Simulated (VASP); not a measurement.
# ScPd (P1) in VASP: single point with PBEsol

Aim: the single point of ScPd with PBEsol.

Program: VASP 6.6.1. These are calculated values, not measurements. Logs are shortened: lines on timing, memory, paths and dates and some standing lists are left out, and cuts for length are marked.

## (1) The cell of the first run

The typed cell holds 2 atoms: a = 3.263 Å, b = 3.289 Å, c = 3.289 Å, α = 90.26°, β = 89.55°, γ = 89.55°.

## (2) Single point, PBEsol

The input, INCAR:

```
SYSTEM = ScPd
PREC = Accurate
ENCUT = 500
EDIFF = 1E-6
ISMEAR = 1
SIGMA = 0.1
LREAL = .FALSE.
LASPH = .TRUE.
NELM = 120
ALGO = Normal
ISIF = 2
LWAVE = .FALSE.
LCHARG = .FALSE.
GGA = PS
NBANDS = 18
GGA_COMPAT = .FALSE.
```

The input, KPOINTS:

```
regular mesh
0
G
  5 5 5
  0 0 0
```

The input, POSCAR:

```
ScPd
1.0
    3.2624900000      0.0128700000      0.0128300000
    0.0128700000      3.2885900000     -0.0075300000
    0.0128300000     -0.0075300000      3.2886500000
Sc Pd
1 1
Direct
    0.4922700000      0.4621600000      0.4832500000
    0.0428300000      0.0404500000      0.0103400000
```

Potentials or basis: VASP PAW PBE potentials, release 64 (Sc_sv, Pd).

On the command line:

```
$ cat potpaw_PBE.64/Sc_sv/POTCAR potpaw_PBE.64/Pd/POTCAR > POTCAR
$ mpirun -np 1 vasp_std > vasp.out
```

OUTCAR:

```text
SYSTEM = ScPd
   PREC = Accurate
   ENCUT = 500
   EDIFF = 1E-6
   ISMEAR = 1
   LREAL = .FALSE.
   LASPH = .TRUE.
   NELM = 120
   ISIF = 2
   GGA = PS

 ion  position               nearest neighbor table
   1  0.492  0.462  0.483-   2 2.56   2 2.66   2 2.73   2 2.86   2 2.86   2 2.94   2 3.05   2 3.15

   2  0.043  0.040  0.010-   1 2.56   1 2.66   1 2.73   1 2.86   1 2.86   1 2.94   1 3.05   1 3.15

  LATTYP: Found a base centered monoclinic cell.
 ALAT       =     8.0486724788
 B/A-ratio  =     0.5791588670
 C/A-ratio  =     0.7084340456
 COS(beta)  =    -0.9440321596

  Lattice vectors:

 A1 = (  -3.2753200000,  -0.0053400000,  -3.3014800000)
 A2 = (  -3.2753600000,  -3.3014600000,  -0.0053000000)
 A3 = (   3.2881900000,   3.2939300000,   3.2939500000)

Analysis of symmetry for initial positions (statically):
=====================================================================
 Subroutine PRICEL returns:
 Original cell was already a primitive cell.

 Routine SETGRP: Setting up the symmetry group for a
 base centered monoclinic supercell.

 Subroutine GETGRP returns: Found  1 space group operations
 (whereof  1 operations were pure point group operations)
 out of a pool of  4 trial point group operations.

The static configuration has the point symmetry C_1 .

Analysis of symmetry for dynamics (positions and initial velocities):
=====================================================================
 Subroutine PRICEL returns:
 Original cell was already a primitive cell.

 Routine SETGRP: Setting up the symmetry group for a
 base centered monoclinic supercell.

 Subroutine GETGRP returns: Found  1 space group operations
 (whereof  1 operations were pure point group operations)
 out of a pool of  4 trial point group operations.

The dynamic configuration has the point symmetry C_1 .

 Subroutine INISYM returns: Found  1 space group operations
 (whereof  1 operations are pure point group operations),
 and found     1 'primitive' translations

----------------------------------------------------------------------------------------

                                     Primitive cell

  volume of cell :      35.2826

  direct lattice vectors                    reciprocal lattice vectors
     3.262490000  0.012870000  0.012830000     0.306523806 -0.001202335 -0.001198593
     0.012870000  3.288590000 -0.007530000    -0.001202335  0.304087999  0.000700959
     0.012830000 -0.007530000  3.288650000    -0.001198593  0.000700959  0.304082422

  length of vectors
     3.262540612  3.288623804  3.288683647     0.306528508  0.304091184  0.304085592

  position of ions in fractional coordinates (direct lattice)
     0.492270000  0.462160000  0.483250000
     0.042830000  0.040450000  0.010340000

  ion indices of the primitive-cell ions
   primitive index   ion index
                 1           1
                 2           2

----------------------------------------------------------------------------------------

 KPOINTS: regular mesh

Automatic generation of k-mesh.
 Grid dimensions read from file:
 generate k-points for:    5    5    5

 Generating k-lattice:

  Cartesian coordinates                     Fractional coordinates (reciprocal lattice)
     0.061304761 -0.000240467 -0.000239719     0.200000000 -0.000000000 -0.000000000
    -0.000240467  0.060817600  0.000140192    -0.000000000  0.200000000  0.000000000
    -0.000239719  0.000140192  0.060816484    -0.000000000 -0.000000000  0.200000000

  Length of vectors
     0.061305702  0.060818237  0.060817118

  Shift w.r.t. Gamma in fractional coordinates (k-lattice)
     0.000000000  0.000000000  0.000000000

 Subroutine IBZKPT returns following result:
 ===========================================

 Found     63 irreducible k-points:

 Following reciprocal coordinates:
            Coordinates               Weight
  0.000000  0.000000  0.000000      1.000000
  0.200000  0.000000  0.000000      2.000000
  0.400000  0.000000  0.000000      2.000000
  0.000000  0.200000 -0.000000      2.000000
  0.000000  0.000000 -0.200000      2.000000
  0.200000  0.200000  0.000000      2.000000
[... 16 lines left out ...]
  0.200000  0.000000 -0.400000      2.000000
  0.000000  0.200000  0.200000      2.000000
 [... further k-points ...]
   k-points           NKPTS =     63   k-points in BZ     NKDIM =     63   number of bands    NBANDS=     18
   number of dos      NEDOS =    301   number of ions     NIONS =      2
   total plane-waves  NPLWV =  13824
   dimension x,y,z NGX =    24 NGY =   24 NGZ =   24
   dimension x,y,z NGXF=    48 NGYF=   48 NGZF=   48
   ions per type =               1   1
   NGX,Y,Z   is equivalent  to a cutoff of  12.23, 12.13, 12.13 a.u.
   NGXF,Y,Z  is equivalent  to a cutoff of  24.46, 24.26, 24.26 a.u.
 SYSTEM =  ScPd
   PREC   = accura    normal or accurate (medium, high low for compatibility)
   ISTART =      0    job   : 0-new  1-cont  2-samecut
   ICHARG =      2    charge: 1-file 2-atom 10-const
   ISPIN  =      1    spin polarized calculation?
   LNONCOLLINEAR =      F non collinear calculations
   LSORBIT =      F    spin-orbit coupling
   LASPH  =      T    aspherical Exc in radial PAW
   ENCUT  =  500.0 eV  36.75 Ry    6.06 a.u.   5.95  6.00  6.00*2*pi/ulx,y,z
   NELM   =    120;   NELMIN=  2; NELMDL= -5     # of ELM steps
   EDIFF  = 0.1E-05   stopping-criterion for ELM
   LREAL  =      F    real-space projection
   EDIFFG = 0.1E-04   stopping-criterion for IOM
   NSW    =      0    number of steps for IOM
   IBRION =     -1    ionic relax: 0-MD 1-quasi-New 2-CG
   NFREE  =      0    steps in history (QN), initial steepest desc. (CG)
   ISIF   =      2    stress and relaxation
   ISYM   =      2    0-nonsym 1-usesym 2-fastsym
   POTIM  = 0.5000    time-step for ionic-motion
   TEBEG  =    0.0;   TEEND  =   0.0 temperature during run
   PSTRESS=    0.0 pullay stress
   NELECT =      21.0000    total number of electrons
   NUPDOWN=      -1.0000    fix difference up-down
   EMIN   =  10.00;   EMAX   =-10.00  energy-range for DOS
   EFERMI =   0.00;   METHOD = LEGACY
   ISMEAR =     1;   SIGMA  =   0.10  broadening in eV -4-tet -1-fermi 0-gaus
   EFERMI_NEDOS =   21; number of points for ismear=-14 and -15
   IALGO  =     38    algorithm
   IMIX   =      4    mixing-type and parameters
     AMIX     =   0.40;   BMIX     =  1.00
     AMIX_MAG =   1.60;   BMIX_MAG =  1.00
  volume/ion in A,a.u.               =      17.64       119.05
  Fermi-wavevector in a.u.,A,eV,Ry     =   1.377086  2.602315 25.801612  1.896365
  Thomas-Fermi vector in A             =   2.502271
   LORBIT       =      0    0 simple, 1 ext, 2 COOP (PROOUT), +10 PAW based schemes
   GGA     = PS    functional components
   LHFCALC =     F    Hartree Fock is set to
   AEXX    =    0.0000 exact exchange contribution
   IVDW    =     0    specifies the selected vdW correction
   LEPSILON=     F    determine dielectric tensor
   LRPA    =     F    only Hartree local field effects (RPA)
 non-spin polarized calculation
 Methfessel and Paxton  Order N= 1 SIGMA  =   0.10
  energy-cutoff  :      500.00
  volume of cell :       35.28
 maximum number of plane-waves:       907
   NGX = 11   NGY = 11   NGZ = 11

 number of electron      20.9999999 magnetization

 Free energy of the ion-electron system (eV)
  ---------------------------------------------------
  ext. energy  EPLUGINS =         0.00000000
  ---------------------------------------------------
  free energy    TOTEN  =       -14.06904268 eV

  energy without entropy =      -14.06907795  energy(sigma->0) =      -14.06905443

 E-fermi :   7.3914     XC(G=0): -11.8516

 val. band max:        7.3901760469   @ k =  -0.4000  -0.2000   0.2000
 cond. band min:       7.3958908486   @ k =   0.2000  -0.4000   0.2000
 fundamental gap:      0.0057148017
 Fermi energy:         7.3913684703

 k-point     1 :       0.0000    0.0000    0.0000
  band No.  band energies     occupation
      1     -42.1748      2.00000
      2     -20.8216      2.00000
      3     -20.8004      2.00000
      4     -20.7977      2.00000
      5       0.5465      2.00000
      6       2.4913      2.00000
[... 10 lines left out ...]
     17      15.3560      0.00000
     18      15.4676      0.00000

 k-point     2 :       0.2000    0.0000    0.0000
  band No.  band energies     occupation
      1     -42.1670      2.00000
      2     -20.8882      2.00000
      3     -20.8098      2.00000
      4     -20.7946      2.00000
      5       1.2232      2.00000
      6       2.7251      2.00000
[... 10 lines left out ...]
     17      16.6137      0.00000
     18      16.8001      0.00000

 k-point     3 :       0.4000    0.0000    0.0000
  band No.  band energies     occupation
      1     -42.1543      2.00000
      2     -21.0202      2.00000
      3     -20.8020      2.00000
      4     -20.7858      2.00000
      5       2.6174      2.00000
      6       3.0668      2.00000
[... 10 lines left out ...]
     17      19.1142      0.00000
     18      19.8054      0.00000

 k-point     4 :       0.0000    0.2000   -0.0000
  band No.  band energies     occupation
      1     -42.1677      2.00000
      2     -20.8927      2.00000
      3     -20.8002      2.00000
      4     -20.7950      2.00000
      5       1.2074      2.00000
      6       2.6696      2.00000
[... 10 lines left out ...]
     17      16.6028      0.00000
     18      16.8313      0.00000

 k-point     5 :       0.0000    0.0000   -0.2000
  band No.  band energies     occupation
      1     -42.1676      2.00000
      2     -20.8821      2.00000
      3     -20.8137      2.00000
      4     -20.7926      2.00000
      5       1.2134      2.00000
      6       2.7468      2.00000
[... 10 lines left out ...]
     17      16.7006      0.00000
     18      16.9215      0.00000

 k-point     6 :       0.2000    0.2000    0.0000
  band No.  band energies     occupation
      1     -42.1602      2.00000
      2     -20.8966      2.00000
      3     -20.8652      2.00000
      4     -20.7921      2.00000
      5       1.7644      2.00000
      6       2.9029      2.00000
[... 10 lines left out ...]
     17      15.0386      0.00000
     18      17.7042      0.00000

 k-point     7 :      -0.2000   -0.0000   -0.2000
  band No.  band energies     occupation
      1     -42.1602      2.00000
      2     -20.8877      2.00000
      3     -20.8663      2.00000
      4     -20.8002      2.00000
      5       1.7683      2.00000
      6       2.9834      2.00000
[... 10 lines left out ...]
     17      15.0273      0.00000
     18      17.8040      0.00000

 k-point     8 :       0.4000    0.2000    0.0000
  band No.  band energies     occupation
      1     -42.1480      2.00000
      2     -21.0088      2.00000
      3     -20.8672      2.00000
      4     -20.7829      2.00000
      5       2.6547      2.00000
      6       3.2025      2.00000
[... 10 lines left out ...]
     17      16.6974      0.00000
     18      18.8903      0.00000
[... 229 lines left out ...]
     17      15.1614      0.00000
     18      16.4066      0.00000

 k-point    20 :      -0.4000    0.4000   -0.0000
  band No.  band energies     occupation
      1     -42.1379      2.00000
      2     -20.9941      2.00000
      3     -20.9735      2.00000
      4     -20.7719      2.00000
      5       2.5819      2.00000
      6       2.6828      2.00000
[... 10 lines left out ...]
     17      14.7885      0.00000
     18      16.5880      0.00000

 k-point    21 :       0.4000    0.0000   -0.4000
  band No.  band energies     occupation
      1     -42.1381      2.00000
      2     -20.9886      2.00000
      3     -20.9717      2.00000
      4     -20.7807      2.00000
      5       2.6054      2.00000
      6       2.7886      2.00000
[... 10 lines left out ...]
     17      14.9661      0.00000
     18      16.6121      0.00000

 k-point    22 :      -0.2000    0.4000    0.0000
  band No.  band energies     occupation
      1     -42.1492      2.00000
      2     -21.0020      2.00000
      3     -20.8661      2.00000
      4     -20.7835      2.00000
      5       2.7129      2.00000
      6       3.0666      2.00000
[... 10 lines left out ...]
     17      16.4405      0.00000
     18      19.5427      0.00000

 k-point    23 :       0.2000    0.0000   -0.4000
  band No.  band energies     occupation
      1     -42.1492      2.00000
      2     -20.9932      2.00000
      3     -20.8687      2.00000
      4     -20.7912      2.00000
      5       2.7225      2.00000
      6       3.1434      2.00000
[... 10 lines left out ...]
     17      16.5945      0.00000
     18      19.4152      0.00000

 k-point    24 :       0.0000    0.2000    0.2000
  band No.  band energies     occupation
      1     -42.1608      2.00000
      2     -20.8923      2.00000
      3     -20.8661      2.00000
      4     -20.7920      2.00000
      5       1.7697      2.00000
      6       2.9214      2.00000
[... 10 lines left out ...]
     17      14.8507      0.00000
     18      17.9305      0.00000

 [... further k-points ...]
[... 5 lines left out ...]
  --------------------------------------------------------------------------------------
  -------------------------------------------------------------------------------------
  Total        0.5968946      0.4340986      0.9088040      0.2381286      0.2463273      0.0529494
  in kB       27.1048681     19.7123349     41.2686188     10.8133755     11.1856776      2.4044211
  external PRESSURE =      29.3619406 kB  Pullay stress =       0.0000000 kB

 VOLUME and BASIS-vectors are now :
 -----------------------------------------------------------------------------
  energy-cutoff  :      500.00
  volume of cell :       35.28
      direct lattice vectors                 reciprocal lattice vectors
     3.262490000  0.012870000  0.012830000     0.306523806 -0.001202335 -0.001198593
     0.012870000  3.288590000 -0.007530000    -0.001202335  0.304087999  0.000700959
     0.012830000 -0.007530000  3.288650000    -0.001198593  0.000700959  0.304082422

 POSITION                                       TOTAL-FORCE (eV/Angst)
 -----------------------------------------------------------------------------------
      1.61817      1.52255      1.59208         0.553048      0.867493      0.331297
      0.14039      0.13350      0.03425        -0.553048     -0.867493     -0.331297
 -----------------------------------------------------------------------------------
    total drift:                                0.000190      0.000425      0.000229

  FREE ENERGIE OF THE ION-ELECTRON SYSTEM (eV)
  ---------------------------------------------------
  free  energy   TOTEN  =       -14.0690426761 eV

  energy  without entropy=      -14.0690779520  energy(sigma->0) =      -14.06905443
```

It took 41 s on 1 thread of Intel Xeon 8259CL, shared host; peak memory 0.17 GiB.

What came out:

* Free energy: -14.0690 eV
* Pressure: 2.9 GPa
* Largest force: 1.081 eV/Å

Forces in eV/Å, atoms in the order of the input:
```
Sc   0.553  0.867  0.331
Pd  -0.553 -0.867 -0.331
```

Caveat: the k points lie up to 0.39 Å⁻¹ apart; the PAW data sets were made with another functional, which shifts forces and pressure a little.
